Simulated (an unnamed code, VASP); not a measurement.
**NaH in two plane-wave programs**

Wanted: the spread between two codes on one cell, functional and k mesh. The cell is taken from a series of VASP runs on this material, whose earlier steps may have relaxed, scaled or displaced it; both programs get it as it stands.

Program: the unnamed code. Level of theory: plane waves, with VASP 6.6.1 beside it; band structure at LDA, dielectric response at LDA and single point at LDA. Results are calculated unless marked as measured.

### Step 1. Starting point

The structure is cubic, space group Fm-3m (No. 225). Conventional cell: a = 4.880 Å, b = 4.880 Å, c = 4.880 Å, α = 90.00°, β = 90.00°, γ = 90.00°. Na has 6 H at 2.44 Å nearest. H has 6 Na at 2.44 Å nearest. Farther neighbours are not listed.

Structure file:

```cif
data_structure
_symmetry_space_group_name_H-M 'P 1'
_symmetry_Int_Tables_number 1
_cell_length_a 3.4507
_cell_length_b 3.4507
_cell_length_c 3.4507
_cell_angle_alpha 60.000
_cell_angle_beta 60.000
_cell_angle_gamma 60.000
_cell_volume 29.05
loop_
_atom_site_label
_atom_site_type_symbol
_atom_site_fract_x
_atom_site_fract_y
_atom_site_fract_z
_atom_site_occupancy
Na1 Na 0.00000 0.00000 0.00000 1
H2 H 0.50000 0.50000 0.50000 1
```

### Step 2. The unnamed code: band structure, LDA

The unnamed code runs on its default PAW (the set named soft_2) files.

Levels along a path test the potential and the projectors away from the mesh points.

File input.yaml:

```yaml
crystal:
  lattice:
    - [0.0, 2.44, 2.44]
    - [2.44, 0.0, 2.44]
    - [2.44, 2.44, 0.0]
  atoms:
    - { symbol: Na, position: [0.0, 0.0, 0.0] }
    - { symbol: H, position: [0.5, 0.5, 0.5] }
hamiltonian:
  xc: lda
  pseudopotentials: { kind: paw }
kpoints:
  mp_grid: { grid: [8, 8, 8] }
  band_path:
    path:
      - [0.0, 0.0, 0.0]
      - [0.16667, 0.0, 0.16667]
      - [0.33333, 0.0, 0.33333]
      - [0.5, 0.0, 0.5]
      - [0.5, 0.08333, 0.58333]
      - [0.5, 0.19444, 0.69444]
      - [0.5, 0.25, 0.75]
      - [0.45833, 0.29167, 0.75]
      - [0.40278, 0.34722, 0.75]
      - [0.375, 0.375, 0.75]
      - [0.20833, 0.20833, 0.41667]
      - [0.08333, 0.08333, 0.16667]
      - [0.0, 0.0, 0.0]
      - [0.22222, 0.22222, 0.22222]
      - [0.38889, 0.38889, 0.38889]
      - [0.5, 0.5, 0.5]
      - [0.51389, 0.47222, 0.51389]
      - [0.55556, 0.38889, 0.55556]
      - [0.61111, 0.27778, 0.61111]
      - [0.61111, 0.25, 0.63889]
      - [0.56944, 0.25, 0.68056]
      - [0.51389, 0.25, 0.73611]
      - [0.5, 0.27778, 0.72222]
      - [0.5, 0.38889, 0.61111]
      - [0.5, 0.47222, 0.52778]
      - [0.48611, 0.48611, 0.52778]
      - [0.43056, 0.43056, 0.63889]
      - [0.38889, 0.38889, 0.72222]
      - [0.59722, 0.19444, 0.59722]
      - [0.55556, 0.11111, 0.55556]
      - [0.5, 0.0, 0.5]
    npoints: 1
scf:
  occupations: { method: gaussian, width: 0.03 }
  n_extra_bands: 7
output:
  forces: true
  stress: true
  eigenvalues: true
  write_density: true
  write_potential: true
  elf: true
  volumetric_format: npy
```

On the command line:

```sh
dft run input.yaml --threads 2 --pin off --max-ram 4608MiB --backend cpu --events-out ev --progress --plain --runs-dir out
```

Numbers of over 12 decimals in the logs are rounded to 6 here.

Log:

```text
scf.n_extra_bands = 7 over 5 filled bands (N_el = 10.0): the run solves 12 bands
Engine: dft, aarch64-unknown-linux-gnu
Pseudopotentials: kind: paw
Pseudopotential: Na, paw, valence charge 9, recommended cutoff 420 eV (normal), Na.paw
Pseudopotential: H, paw, valence charge 1, recommended cutoff 420 eV (normal), H.paw
Functional definition: SPW92
  exchange = slater_x
  correlation = pw_c
Crystal: 2 atoms, lattice volume = 29.054 Å³
Basis set: ecut = 420 eV, 537 PW (Γ)
Bands: 12, of which v1, the nominal top of the filled ones, is band 5 counted from 1 (4 counted from 0)
Symmetry: 48 space group operations
Space group: Fm-3m (ITA 225), of the structure as read, at distance tolerance 3.1e-5 Å
k-points: 29 of 512
Non-local potential: Na, projectors of the file, l = 0: 3, l = 1: 2, l = 2: 1
Non-local potential: H, projectors of the file, l = 0: 2, l = 1: 1
PAW form: soft (Blöchl's): semilocal exchange-correlation on the pseudo side does not see the compensation charge
PAW frozen core: Na, regenerated for the run's functional, and the local potential with it (the file was generated under x = pbe(κ = 0.804, μ = 0.219515), c = pbe(β = 0.066725))
PAW one-centre angular grid: Na, 110 points (default); XC on 64 Gauss nodes
PAW one-centre angular grid: H, 110 points (default); XC on 64 Gauss nodes
Initial density: superposition of atomic densities (neutral atoms: chi_scale 0, normalization atom), corrected by the library's trained network
Initial wavefunctions: pseudopotential atomic-orbital guess
Functional: x = slater, c = lda
SCF iter   1: F=—  HF=-1482.672064 eV  |F-HF|=—  |Δ(HF+E_count)|=         —  Δρ=1.16e-2  dr2=3.14e-2  ethr=1.77e-3  ⟨swp⟩=5.7  Hψ=2051  notcnv=0  defer=6
preconditioner: auto → none  [insulator: Δε(μ)=3.188 eV  Ē_g=14.209 eV  σ=0.030 eV  W_gap=1.00  n_scr=8 (ndim 8)  ℏωp=9.7 eV  f_vac=0.000  D(μ)=0.00/eV (n_scr^D=0)  ε∞_Penn≈1.5]
SCF iter   2: F=—  HF=-1482.658420 eV  |F-HF|=—  |Δ(HF+E_count)|=   1.36e-2  Δρ=2.84e-3  dr2=2.11e-3  ethr=3.14e-4  ⟨swp⟩=2.0  Hψ=669  notcnv=0  defer=38
SCF iter   3: F=—  HF=-1482.657610 eV  |F-HF|=—  |Δ(HF+E_count)|=   8.10e-4  Δρ=1.32e-4  dr2=2.78e-6  ethr=2.11e-5  ⟨swp⟩=2.1  Hψ=337  notcnv=0  defer=60
SCF iter   4: F=—  HF=-1482.657611 eV  |F-HF|=—  |Δ(HF+E_count)|=   1.31e-6  Δρ=4.99e-5  dr2=2.15e-7  ethr=2.78e-8  ⟨swp⟩=2.3  Hψ=430  notcnv=0  defer=60
iter 5 did not close the SCF: its close was put off for the readings that it lacked (scf_convergence_deferred on its scf_iter line)
SCF iter   5: F=-1482.657612 eV  HF=-1482.657612 eV  |F-HF|=7.94e-9  |Δ(HF+E_count)|=   4.14e-7  Δρ=7.93e-6  dr2=1.09e-8  ethr=2.15e-9  ⟨swp⟩=2.4  Hψ=352  notcnv=0  defer=60
SCF iter   6: F=-1482.657612 eV  HF=-1482.657612 eV  |F-HF|=1.36e-12  |Δ(HF+E_count)|=   5.06e-9  Δρ=9.39e-7  dr2=5.42e-11  ethr=1.09e-10  ⟨swp⟩=7.4  Hψ=1738  notcnv=0
SCF 1 converged in 6 iterations: F = -1482.657612 eV  dr2 = 5.42e-11
  greatest PAW one-centre occupation: 0.999 electrons in one spin orbital (limit 2), on the Na atom at site 0 (counted from 0), in its partial waves of l = 0
NSCF: frozen V_eff on 31 k-points
SCF converged after 6 iterations
Free energy (F): -1482.657612 eV
Harris-Foulkes:  -1482.657612 eV  (|F-HF|=1.36e-12)
Internal energy: -1482.657612 eV  (E = F + TS)
E sigma→0 (E₀):  -1482.657612 eV
Fermi energy:    2.251536 eV
--- Per-component energies (eV) ---
  E_band       = -229.918424
  E_kinetic    = 133.092497
  E_local      = -1337.629227  (includes V_loc(G=0)·N_el)
  E_nonlocal   = 117.883595
  E_hartree    = 479.085810
  E_xc         = -46.610227
  E_vxc        = -60.685238  (∫ρ·V_xc dr)
  E_paw        = -245.000593  (= ΣΔE_a)
  E_vpaw       = -40.750618  (= ΣTr[D̂ρ^β])
  E_aug_tail   = -0.001128  (compensation charges beyond the density's cutoff)
  E_ewald      = -583.619228
  E_core_change = 0.140890  (= ΣΔE_core)
  E_smearing   = -0.000000  (= −TS)
  E_closure    = 0.000000  (closes the sum)
  Σ components = -1482.657612   (vs F -1482.657612, Δ=0.00e0)
--- Forces (eV/Å), atoms counted from 1 ---
  atom   1  Na    -0.00000000    -0.00000000    -0.00000000
  atom   2  H      0.00000000    -0.00000000    -0.00000000
  max |Σ_I F_I| component: 1.05e-30 eV/Å
--- Stress (GPa, compression-positive) ---
       -2.611284      -0.000000       0.000000
       -0.000000      -2.611284      -0.000000
        0.000000       0.000000      -2.611284
  P = ⅓ Tr σ = -2.6113 GPa (-26.113 kbar)
--- Band table (eV; the first three rows and the last of 29) ---
  k-point 0: bands = [... 1 lower, -21.6840, -21.6840, -21.6840, -3.1283, 10.6992, 15.5479, 15.5479, 15.5479, ... 3 higher]
  k-point 1: bands = [... 1 lower, -21.6970, -21.6856, -21.6856, -2.8623, 9.8007, 13.0370, 14.7831, 14.7831, ... 3 higher]
  k-point 2: bands = [... 1 lower, -21.7283, -21.6894, -21.6894, -2.1023, 7.4472, 11.6567, 14.0365, 14.0365, ... 3 higher]
  k-point 28: bands = [... 1 lower, -21.7383, -21.7383, -21.7158, 0.5692, 6.1871, 6.1871, 8.3957, 16.2854, ... 3 higher]
```

The job ended after 1.1 s (2 threads of Arm Neoverse N1, shared host; peak memory 0.23 GiB).

The column dr2 measures how far the density is from self-consistency, as an energy; F and HF (Harris–Foulkes) agree once it is small.

### Step 3. VASP: band structure, LDA

The same cell, functional (in two slightly different forms), mesh and smearing now go to VASP, with its own data sets and cutoff.

Lines of VASP's logs that name or quote its potential files are left out.

File INCAR:

```
SYSTEM = NaH
PREC = Accurate
ENCUT = 350
EDIFF = 1E-06
NELM = 100
ISMEAR = 0
SIGMA = 0.03
LREAL = .FALSE.
ALGO = Normal
GGA = CA
NBANDS = 16
LORBIT = 11
LWAVE = .FALSE.
LCHARG = .FALSE.
KPAR = 4
LASPH = .TRUE.
```

File POSCAR:

```
NaH
1.0
    0.0000000000      2.4400000000      2.4400000000
    2.4400000000      0.0000000000      2.4400000000
    2.4400000000      2.4400000000      0.0000000000
Na H
1 1
Direct
    0.0000000000      0.0000000000      0.0000000000
    0.5000000000      0.5000000000      0.5000000000
```

File KPOINTS:

```
Automatic mesh
0
Gamma
8 8 8
0 0 0
```

File KPOINTS_OPT:

```
Line mode
10
Line-mode
Reciprocal
  0.00000000   0.00000000   0.00000000 GAMMA
  0.50000000   0.00000000   0.50000000 X

  0.50000000   0.00000000   0.50000000 X
  0.50000000   0.25000000   0.75000000 W

  0.50000000   0.25000000   0.75000000 W
  0.37500000   0.37500000   0.75000000 K

  0.37500000   0.37500000   0.75000000 K
  0.00000000   0.00000000   0.00000000 GAMMA

  0.00000000   0.00000000   0.00000000 GAMMA
  0.50000000   0.50000000   0.50000000 L

  0.50000000   0.50000000   0.50000000 L
  0.62500000   0.25000000   0.62500000 U

  0.62500000   0.25000000   0.62500000 U
  0.50000000   0.25000000   0.75000000 W

  0.50000000   0.25000000   0.75000000 W
  0.50000000   0.50000000   0.50000000 L

  0.50000000   0.50000000   0.50000000 L
  0.37500000   0.37500000   0.75000000 K

  0.62500000   0.25000000   0.62500000 U
  0.50000000   0.00000000   0.50000000 X
```

PAW data sets: Na_pv and H (LDA family, release 64).

On the command line:

```sh
mpirun -np 4 vasp_std
```

Log:

```text
[banner, memory and clock lines left out]
running    4 mpi-ranks, on    1 nodes
 distrk:  each k-point on    1 cores,    4 groups
 distr:  one band on    1 cores,    1 groups

 POSCAR found type information on POSCAR NaH
 POSCAR found :  2 types and       2 ions
 LDA part: xc-table for (Slater(with rela. corr.)+CA(PZ))
 , standard interpolation
 POSCAR, INCAR and KPOINTS ok, starting setup
 FFT: planning ... GRIDC
 FFT: planning ... GRID_SOFT
 FFT: planning ... GRID
 WAVECAR not read
 entering main loop
       N       E                     dE             d eps       ncg     rms          rms(c)
DAV:   1     0.450953133781E+02    0.45095E+02   -0.32081E+03   968   0.386E+02
DAV:   2    -0.414783582181E+01   -0.49243E+02   -0.47894E+02  1088   0.157E+02
DAV:   3    -0.576962196498E+01   -0.16218E+01   -0.16208E+01  1184   0.251E+01
DAV:   4    -0.577681926762E+01   -0.71973E-02   -0.71972E-02  1080   0.171E+00
DAV:   5    -0.577685790466E+01   -0.38637E-04   -0.38637E-04  1168   0.125E-01    0.295E+00
DAV:   6    -0.546010309653E+01    0.31675E+00   -0.28848E-01  1080   0.191E+00    0.136E+00
DAV:   7    -0.537232623530E+01    0.87777E-01   -0.26546E-01  1040   0.133E+00    0.321E-01
DAV:   8    -0.537359809454E+01   -0.12719E-02   -0.72348E-03  1104   0.652E-01    0.681E-02
DAV:   9    -0.537335881542E+01    0.23928E-03   -0.11046E-03  1232   0.247E-01    0.250E-02
DAV:  10    -0.537333939720E+01    0.19418E-04   -0.70745E-05  1056   0.289E-02    0.254E-03
DAV:  11    -0.537333979610E+01   -0.39890E-06   -0.15518E-06  1072   0.487E-03
   1 F= -.53733398E+01 E0= -.53733398E+01  d E =-.359922E-17
 Start KPOINTS_OPT (optional k-point list driver)
k-point batch [1-29\100]
       N       E                     dE             ncg
DAV:   1    -0.278063183681E+04   -0.91976E+04      936
DAV:   2    -0.417711452339E+04   -0.13965E+04     1048
DAV:   3    -0.422084269200E+04   -0.43728E+02     1224
DAV:   4    -0.422104447979E+04   -0.20179E+00     1048
DAV:   5    -0.422104568032E+04   -0.12005E-02     1264
DAV:   6    -0.422104569230E+04   -0.11985E-04     1040
DAV:   7    -0.422104569243E+04   -0.12900E-06     1048
[...]
k-point batch [88-100\100]
       N       E                     dE             ncg
DAV:   1     0.245201036209E+04   -0.49707E+04      416
DAV:   2     0.178111256241E+04   -0.67090E+03      448
DAV:   3     0.175942998396E+04   -0.21683E+02      576
DAV:   4     0.175933733122E+04   -0.92653E-01      440
DAV:   5     0.175933683175E+04   -0.49947E-03      624
DAV:   6     0.175933682722E+04   -0.45217E-05      456
DAV:   7     0.175933682718E+04   -0.44517E-07      528
```

From OUTCAR (step 3):

```text
ion  position               nearest neighbor table
   1  0.000  0.000  0.000-
   2  0.500  0.500  0.500-

  LATTYP: Found a face centered cubic cell.
 ALAT       =     4.8800000000

 Subroutine GETGRP returns: Found 48 space group operations
 (whereof 48 operations were pure point group operations)

The static configuration has the point symmetry O_h .

 Found     29 irreducible k-points:

   k-points           NKPTS =     29   k-points in BZ     NKDIM =     29   number of bands    NBANDS=     16

   dimension x,y,z NGX =    24 NGY =   24 NGZ =   24
   dimension x,y,z NGXF=    48 NGYF=   48 NGZF=   48

   ENCUT  =  350.0 eV  25.72 Ry    5.07 a.u.   5.26  5.26  5.26*2*pi/ulx,y,z

   NELECT =       8.0000    total number of electrons

 k-points in reciprocal lattice and weights: Automatic mesh
   0.00000000  0.00000000  0.00000000       0.002
   0.12500000  0.00000000  0.00000000       0.016
   0.25000000  0.00000000  0.00000000       0.016
   0.37500000  0.00000000  0.00000000       0.016
   0.50000000  0.00000000  0.00000000       0.008
   0.12500000  0.12500000  0.00000000       0.012
   0.25000000  0.12500000  0.00000000       0.047
   0.37500000  0.12500000  0.00000000       0.047
   0.50000000  0.12500000  0.00000000       0.047
[...]
-0.37500000  0.50000000  0.12500000       0.023
  -0.25000000  0.50000000  0.25000000       0.012

 average (electrostatic) potential at core
       1 -47.9490       2 -34.1620

 E-fermi :  -1.1338

 k-point     1 :       0.0000    0.0000    0.0000
  band No.  band energies     occupation
      1     -23.5228      2.00000
      2     -23.5228      2.00000
      3     -23.5228      2.00000
      4      -5.0089      2.00000
      5       8.8400      0.00000
      6      13.6703      0.00000
      7      13.6703      0.00000
      8      13.6703      0.00000
      9      14.5792      0.00000
    ...

 k-point     2 :       0.1250    0.0000    0.0000
  band No.  band energies     occupation
      1     -23.5361      2.00000
      2     -23.5245      2.00000
      3     -23.5245      2.00000
      4      -4.7422      2.00000
      5       7.9348      0.00000
      6      11.1579      0.00000
      7      12.9013      0.00000
      8      12.9013      0.00000
      9      15.5545      0.00000
    ...

 k-point     3 :       0.2500    0.0000    0.0000
  band No.  band energies     occupation
      1     -23.5675      2.00000
      2     -23.5283      2.00000
      3     -23.5283      2.00000
      4      -3.9788      2.00000
      5       5.5740      0.00000
      6       9.7831      0.00000
      7      12.1547      0.00000
      8      12.1547      0.00000
      9      15.4414      0.00000
    ...

  Total       -0.5734593     -0.5734593     -0.5734593     -0.0000000      0.0000000      0.0000000
  in kB      -31.6237722    -31.6237722    -31.6237722     -0.0000000      0.0000000      0.0000000
  external PRESSURE =     -31.6237722 kB  Pullay stress =       0.0000000 kB

  energy-cutoff  :      350.00
  volume of cell :       29.05
      direct lattice vectors                 reciprocal lattice vectors
     0.000000000  2.440000000  2.440000000    -0.204918033  0.204918033  0.204918033
     2.440000000  0.000000000  2.440000000     0.204918033 -0.204918033  0.204918033
     2.440000000  2.440000000  0.000000000     0.204918033  0.204918033 -0.204918033

 POSITION                                       TOTAL-FORCE (eV/Angst)
 -----------------------------------------------------------------------------------
      0.00000      0.00000      0.00000        -0.000000     -0.000000     -0.000000
      2.44000      2.44000      2.44000         0.000000      0.000000      0.000000
 -----------------------------------------------------------------------------------
    total drift:                                0.000000     -0.000000     -0.000000

  FREE ENERGIE OF THE ION-ELECTRON SYSTEM (eV)
  ---------------------------------------------------
  free  energy   TOTEN  =        -5.3733397961 eV

  energy  without entropy=       -5.3733397961  energy(sigma->0) =       -5.37333980

 total charge
# of ion       s       p       d       tot
------------------------------------------
    1        0.063   5.984   0.000   6.047
    2        0.489   0.000   0.000   0.489
--------------------------------------------------
tot          0.551   5.985   0.000   6.536

[... 3 further parts left out ...]
```

The run ends at a pressure of -3.16 GPa.

### Step 4. Comparison

Known differences besides the potentials themselves: the two LDA forms differ slightly; the data sets hold 10 valence electrons in the unnamed code (default PAW (the set named soft_2) files) and 8 in VASP; the cutoff is 420 eV in the unnamed code and 350 eV in VASP; VASP's log shows a relativistic correction to its local exchange, the unnamed code's none. Total energies have different zeros and are not compared.

Compared:

| quantity | unnamed code | VASP | difference |
| --- | --- | --- | --- |
| pressure (GPa) | -2.61 | -3.16 | +0.55 |
| pressure without the unnamed code's Pulay correction (GPa) | -2.67 | -3.16 | +0.50 |
| gap over the path points (eV) | 3.365 | 3.358 | +0.006 |

Levels at points of the path, from each program's valence-band top (eV; 1 filled, then empty):

```csv
k (reciprocal lattice),unnamed code,VASP
0.000 0.000 0.000,-3.70 10.13 14.98 14.98,-3.71 10.14 14.97 14.97
0.167 0.000 0.167,-3.08 8.53 12.31 12.43,-3.08 8.54 12.31 12.42
0.333 0.000 0.333,-1.47 5.85 10.26 10.71,-1.47 5.85 10.25 10.70
0.500 0.000 0.500,-0.18 4.25 9.57 10.15,-0.19 4.24 9.56 10.14
0.500 0.083 0.583,-0.14 4.40 8.10 9.11,-0.14 4.39 8.09 9.10
0.500 0.194 0.694,-0.02 5.07 6.30 7.98,-0.02 5.07 6.29 7.97
0.500 0.250 0.750,0.00 5.62 5.62 7.83,0.00 5.61 5.61 7.82
0.458 0.292 0.750,-0.04 5.24 5.92 8.24,-0.04 5.23 5.91 8.23
0.403 0.347 0.750,-0.11 4.96 5.92 9.87,-0.11 4.96 5.92 9.86
0.375 0.375 0.750,-0.12 4.93 5.91 10.74,-0.12 4.92 5.90 10.73
```

Among the levels compared at these points, filled levels agree within 9 meV and empty ones within 13 meV. The unnamed code's pressure holds a Pulay correction of 0.05 GPa; VASP's holds none.

### Step 5. What the set-up changes

Further runs change the set-up of one program: the unnamed code's method, potentials or start, or VASP's data sets, cutoff or form of LDA. The table gives the unnamed code less VASP for each quantity, since a change that brings one quantity closer may part another.

```csv
run,pressure (GPa),gap over the path points (eV)
as above,0.55,0.0065
The unnamed code's all-electron LAPW method,0.55,0.0073
```

The further unnamed-code run took 4.4 s on 2 threads of Arm Neoverse N1, shared host.

[end of part 1 of 2]

[Lines on the potential files, build, host, timing and source positions are cut from VASP's logs without a mark.]

[Logs are printed without paths, hosts, clocks, repeated set-up lines and the standing remarks that a program may print on its own settings, such as how far it seeks lower states.]

[Hosts, paths, dates, database ids (printed as entryN), source tags and the programs' standing remarks are cut or masked in the printed files.]
